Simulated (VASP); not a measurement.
# Rb4Te2O5 (a cell with a defect) in VASP: a series of runs, part 3 of 3

VASP 6.6.1. The steps go on from the part before.

## 4. Single point, PBE

The input, INCAR:

```
PREC = Accurate
ENCUT = 520
EDIFF = 1E-7
ISMEAR = -1
SIGMA = 0.05
LREAL = False
LASPH = True
NELM = 100
ALGO = Fast
ISIF = 2
LWAVE = False
LCHARG = False
GGA = PE
NBANDS = 50
```

The input, KPOINTS:

```
Automatic mesh
0
Gamma
  3 3 2
```

The input, POSCAR:

```
Rb4Te2O5
1.0
    0.0000002900      6.4748610000      0.0000000000
    5.6155428600     -3.2374307500      0.0000000000
    0.0000000000      0.0000000000     -7.4840600000
Te Rb O
2 4 5
Direct
    0.2840578700      0.6096405998      0.6970268811
    0.6948059777      0.3842235474      0.3173491394
    0.6441603321      0.2905620799      0.8114832056
    0.3239135782      0.6890888383      0.1813039981
    0.0036215627     -0.0155480963      0.5178779967
   -0.0171334580     -0.0104298011      0.0162409174
    0.0043008196      0.4821138519      0.4981149269
    0.1991455195      0.8220026198      0.8062921730
    0.3653364948      0.1577460837      0.2553529769
    0.8415771548      0.2883184754      0.1413791445
    0.6221020851      0.7892534934      0.7578001780
```

Potentials or basis: VASP PAW PBE potentials, release 64 (Te, Rb_sv, O).

Run with:

```bash
> cat potpaw_PBE.64/Te/POTCAR potpaw_PBE.64/Rb_sv/POTCAR potpaw_PBE.64/O/POTCAR > POTCAR
> mpirun -np 1 vasp_std > vasp.out
```

OUTCAR:

```text
PREC = Accurate
   ENCUT = 520
   EDIFF = 1E-7
   ISMEAR = -1
   LREAL = False
   LASPH = True
   NELM = 100
   ISIF = 2
   GGA = PE

 ion  position               nearest neighbor table
   1  0.284  0.610  0.697-   8 1.90  11 1.95   7 2.16   4 3.65   3 3.69   5 3.76   4 3.89   3 3.91
                             3 3.92   5 3.92   6 4.22   5 4.25   6 4.51   6 4.60
   2  0.695  0.384  0.317-  10 1.90   9 1.95   7 2.23   4 3.67   5 3.69   3 3.74   3 3.82   4 3.93
                             4 4.04   6 4.08   5 4.17   5 4.26   6 4.46   6 4.59
   3  0.644  0.291  0.811-  10 2.78   8 2.96   7 3.10  11 3.21  11 3.33   8 3.52   9 3.67   1 3.69
                             2 3.74   2 3.82   6 3.90   1 3.91   1 3.92   6 4.02   5 4.21   6 4.21
   4  0.324  0.689  0.181-  10 2.91   9 2.97   7 2.99   8 3.16  11 3.60   9 3.63   1 3.65  10 3.66
                             2 3.67   6 3.81   1 3.89   6 3.90   2 3.93   2 4.04   6 4.12   5 4.28
   5  0.004  0.984  0.518-  11 2.79   9 2.82   8 2.95   7 3.23   7 3.26   2 3.69   6 3.73   6 3.76
                             1 3.76  10 3.87   1 3.92   2 4.17   3 4.21   1 4.25   2 4.26   4 4.28
   6  0.983  0.990  0.016-   8 2.67  10 2.69   9 2.80  11 2.80   5 3.73   5 3.76   4 3.81   4 3.90
                             3 3.90   3 4.02   2 4.08   4 4.12   3 4.21   1 4.22   2 4.46   1 4.51
   7  0.004  0.482  0.498-   1 2.16   2 2.23   4 2.99   3 3.10   5 3.23   5 3.26
   8  0.199  0.822  0.806-   1 1.90   6 2.67   5 2.95   3 2.96   4 3.16   3 3.52
   9  0.365  0.158  0.255-   2 1.95   6 2.80   5 2.82   4 2.97   4 3.63   3 3.67
  10  0.842  0.288  0.141-   2 1.90   6 2.69   3 2.78   4 2.91   4 3.66   5 3.87
  11  0.622  0.789  0.758-   1 1.95   5 2.79   6 2.80   3 3.21   3 3.33   4 3.60

  LATTYP: Found a base centered orthorhombic cell.
 ALAT       =     6.4748610000
 B/A-ratio  =     1.7345678942
 C/A-ratio  =     1.1558641954

  Lattice vectors:

 A1 = (  -5.6155428600,   3.2374307500,   0.0000000000)
 A2 = (   5.6155431500,   3.2374302500,   0.0000000000)
 A3 = (   0.0000000000,   0.0000000000,  -7.4840600000)

Analysis of symmetry for initial positions (statically):
=====================================================================
 Subroutine PRICEL returns:
 Original cell was already a primitive cell.

 Routine SETGRP: Setting up the symmetry group for a
 base centered orthorhombic supercell.

 Subroutine GETGRP returns: Found  1 space group operations
[... 159 lines left out ...]

 Free energy of the ion-electron system (eV)
  ---------------------------------------------------
  ext. energy  EPLUGINS =         0.00000000
  ---------------------------------------------------
  free energy    TOTEN  =       -48.09654136 eV

  energy without entropy =      -48.09600029  energy(sigma->0) =      -48.09627082

 E-fermi :   2.5876     XC(G=0):  -8.2530

 val. band max:        2.2704192871   @ k =   0.0000   0.3333   0.0000
 cond. band min:       2.9166642536   @ k =   0.0000   0.3333   0.0000
 fundamental gap:      0.6462449665
 Fermi energy:         2.5875679355

 k-point     1 :       0.0000    0.0000    0.0000
  band No.  band energies     occupation
      1     -24.6434      2.00000
      2     -24.4834      2.00000
      3     -24.4231      2.00000
      4     -24.3554      2.00000
      5     -16.5380      2.00000
      6     -16.4104      2.00000
[... 519 lines left out ...]
     49       7.7937      0.00000
     50       7.9153      0.00000

------------------------ aborting loop because EDIFF is reached ----------------------------------------

  FORCE on cell =-STRESS in cart. coord.  units (eV):
  Direction    XX          YY          ZZ          XY          YZ          ZX
  --------------------------------------------------------------------------------------
  -------------------------------------------------------------------------------------
  Total       -0.8636241      2.6779650      2.8058093      0.4413151      1.1129440     -1.0090536
  in kB       -5.0848233     15.7672520     16.5199704      2.5983633      6.5527625     -5.9410796
  external PRESSURE =       9.0674664 kB  Pullay stress =       0.0000000 kB

 VOLUME and BASIS-vectors are now :
 -----------------------------------------------------------------------------
  energy-cutoff  :      520.00
  volume of cell :      272.12
      direct lattice vectors                 reciprocal lattice vectors
     0.000000290  6.474861000  0.000000000     0.089038591  0.154443466  0.000000000
     5.615542860 -3.237430750  0.000000000     0.178077169 -0.000000008  0.000000000
     0.000000000  0.000000000 -7.484060000     0.000000000  0.000000000 -0.133617315

 POSITION                                       TOTAL-FORCE (eV/Angst)
 -----------------------------------------------------------------------------------
      3.42346     -0.13443     -5.21659        -0.061105     -0.004190      0.064061
      2.15762      3.25488     -2.37506         0.065064     -0.024774     -0.093963
      1.63166      3.23017     -6.07319         0.005967     -0.012056     -0.002084
      3.86961     -0.13358     -1.35689        -0.007519      0.005062     -0.002532
      5.52823     -3.16365     -3.87583        -0.000059     -0.007805     -0.016508
      5.55697      3.16026     -0.12155        -0.014927     -0.007492     -0.005467
      2.70733     -1.53296     -3.72792         0.022514      0.001999      0.005085
      4.61599     -1.37174     -6.03434         0.030732     -0.020180     -0.011648
      0.88583      1.85481     -1.91108        -0.018050      0.002358      0.033841
      1.61906      4.51568     -1.05809        -0.026301      0.052815      0.049134
      4.43209      1.47287     -5.67142         0.003686      0.014263     -0.019919
 -----------------------------------------------------------------------------------
    total drift:                                0.000185     -0.000021      0.000120

  FREE ENERGIE OF THE ION-ELECTRON SYSTEM (eV)
  ---------------------------------------------------
  free  energy   TOTEN  =       -48.0965413597 eV

  energy  without entropy=      -48.0960002878  energy(sigma->0) =      -48.09627082
```

OSZICAR:

```text
N       E                     dE             d eps       ncg     rms          rms(c)
DAV:   1     0.542694423753E+03    0.54269E+03   -0.36416E+04  1000   0.139E+03
DAV:   2    -0.751974123374E+01   -0.55021E+03   -0.53307E+03  1296   0.288E+02
DAV:   3    -0.594915085187E+02   -0.51972E+02   -0.51527E+02  1304   0.914E+01
[... 17 lines left out ...]
RMM:  21    -0.480965398869E+02   -0.13796E-05   -0.14620E-05  1862   0.973E-03    0.136E-03
RMM:  22    -0.480965406186E+02   -0.73175E-06   -0.68417E-06  1814   0.674E-03    0.699E-04
RMM:  23    -0.480965410495E+02   -0.43085E-06   -0.36005E-06  1647   0.472E-03    0.406E-04
RMM:  24    -0.480965411964E+02   -0.14699E-06   -0.16007E-06  1486   0.325E-03    0.348E-04
RMM:  25    -0.480965413139E+02   -0.11746E-06   -0.99190E-07  1253   0.242E-03    0.267E-04
RMM:  26    -0.480965413597E+02   -0.45744E-07   -0.36497E-07   928   0.170E-03
   1 F= -.48096541E+02 E0= -.48096271E+02  d E =-.541072E-03
```

stdout:

```text
POSCAR found type information on POSCAR TeRbO
 POSCAR found :  3 types and      11 ions
 scaLAPACK will be used
 LDA part: xc-table for (Slater+PW92), standard interpolation
 POSCAR, INCAR and KPOINTS ok, starting setup
 FFT: planning ... GRIDC
 FFT: planning ... GRID_SOFT
 FFT: planning ... GRID
 WAVECAR not read
 entering main loop
WARNING in EDDRMM: call to ZHEGV failed, returncode =   8  4     41
WARNING in EDDRMM: call to ZHEGV failed, returncode =   8  4     42
 num prob  num prob RMM:  23    -0.480965410495E+02   -0.43085E-06   -0.36005E-06  1647   0.472E-03    0.406E-04
 num prob  num prob  num prob  num prob  num prob  num prob  num prob  num prob  num prob  num prob  num prob  num prob  num prob  num prob  num prob  num prob  num prob  num prob  num prob  num prob  num prob  num prob  num prob  num prob  num prob  num prob  num prob  num prob  num prob RMM:  24    -0.480965411964E+02   -0.14699E-06   -0.16007E-06  1486   0.325E-03    0.348E-04
 num prob  num prob  num prob  num prob  num prob  num prob  num prob  num prob  num prob  num prob  num prob  num prob  num prob  num prob  num prob WARNING in EDDRMM: call to ZHEGV failed, returncode =   8  4     40
 num prob RMM:  25    -0.480965413139E+02   -0.11746E-06   -0.99190E-07  1253   0.242E-03    0.267E-04
 num prob  num prob  num prob  num prob  num prob  num prob  num prob  num prob  num prob  num prob  num prob  num prob  num prob  num prob  num prob  num prob  num prob  num prob  num prob  num prob  num prob  num prob  num prob  num prob  num prob  num prob  num prob  num prob  num prob  num prob  num prob  num prob  num prob  num prob  num prob  num prob  num prob  num prob  num prob  num prob  num prob  num prob  num prob  num prob  num prob  num prob RMM:  26    -0.480965413597E+02   -0.45744E-07   -0.36497E-07   928   0.170E-03
```

Run time: 5.8 min. Hardware: 1 thread of Intel Xeon Platinum 8375C at 2.90GHz (Ice Lake), shared host; peak memory 0.38 GiB.

Results:

```
Free energy            : -48.0965 eV
Pressure               : 0.9 GPa
Largest force          : 0.117 eV/Å
Band gap on the k mesh : 0.65 eV, direct
```

Forces on the atoms (eV/Å):
```
Te  -0.061 -0.004  0.064
Te   0.065 -0.025 -0.094
Rb   0.006 -0.012 -0.002
Rb  -0.008  0.005 -0.003
Rb   0.000 -0.008 -0.017
Rb  -0.015 -0.007 -0.005
O    0.023  0.002  0.005
O    0.031 -0.020 -0.012
O   -0.018  0.002  0.034
O   -0.026  0.053  0.049
O    0.004  0.014 -0.020
```

Stress tensor (GPa, compression positive):
```
-0.51  0.26 -0.59
 0.26  1.58  0.66
-0.59  0.66  1.65
```

Caveat: spin-orbit coupling is left out, which moves the levels of the heavy elements. PBE gaps usually lie below the measured ones, often by a third to a half.
